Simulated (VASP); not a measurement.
A run of VASP 6.6.1 is set up as follows.

The input INCAR:

```
SYSTEM = AlN
PREC = Accurate ; ENCUT = 520
EDIFF = 1E-6 ; ISMEAR = 0
SIGMA = 0.01 ; LREAL = .False.
LASPH = .True. ; NELM = 80
ALGO = Normal ; ISIF = 2
LWAVE = .False. ; LCHARG = .True.
GGA = PE ; LELF = .True.
LVHAR = .True. ; NBANDS = 16
```

KPOINTS

```
Automatic mesh
0
Gamma
  2 2 2
  0.25 0.25 0.25
```

POSCAR

```
AlN
1.0
    3.1297569543      0.0000000304      0.0000000000
   -1.5648785043      2.7104490154      0.0000000000
    0.0000000000      0.0000000000      5.0174032950
Al N
2 2
Direct
    0.6671048057      0.3329323772      0.5000247806
    0.3329323772      0.6671048057      0.0000247806
    0.6639230877      0.3360397294      0.8799752194
    0.3360397294      0.6639230877      0.3799752194
```

Potentials or basis: VASP PAW PBE potentials, release 64 (Al, N).

Command:

```console
$ cat potpaw_PBE.64/Al/POTCAR potpaw_PBE.64/N/POTCAR > POTCAR
$ mpirun -np 1 vasp_std > vasp.out
```

Question: Predict the pressure.

Answer: -0.6 GPa.

Question: What does it give for the band gap on the k mesh?

Answer: 5.74 eV (least direct gap 6.33 eV).

Question: What does it give for the largest force?

Answer: 0.206 eV/Å.

Forces in eV/Å, atoms in the order of the input:
```
Al   0.116 -0.069  0.011
Al  -0.117  0.066  0.011
N    0.179 -0.102 -0.011
N   -0.178  0.104 -0.011
```

Caveat: the k points lie up to 1.16 Å⁻¹ apart; a shifted mesh leaves out Γ, where band edges can lie. A k mesh can miss the band edges.

Timing: the PBE single point behind this (4 atoms in its input) took 13 s (wall time) on one MPI rank of Intel Xeon Platinum 8259CL (Skylake/Cascade Lake). The host was shared with other jobs, which can slow a run.
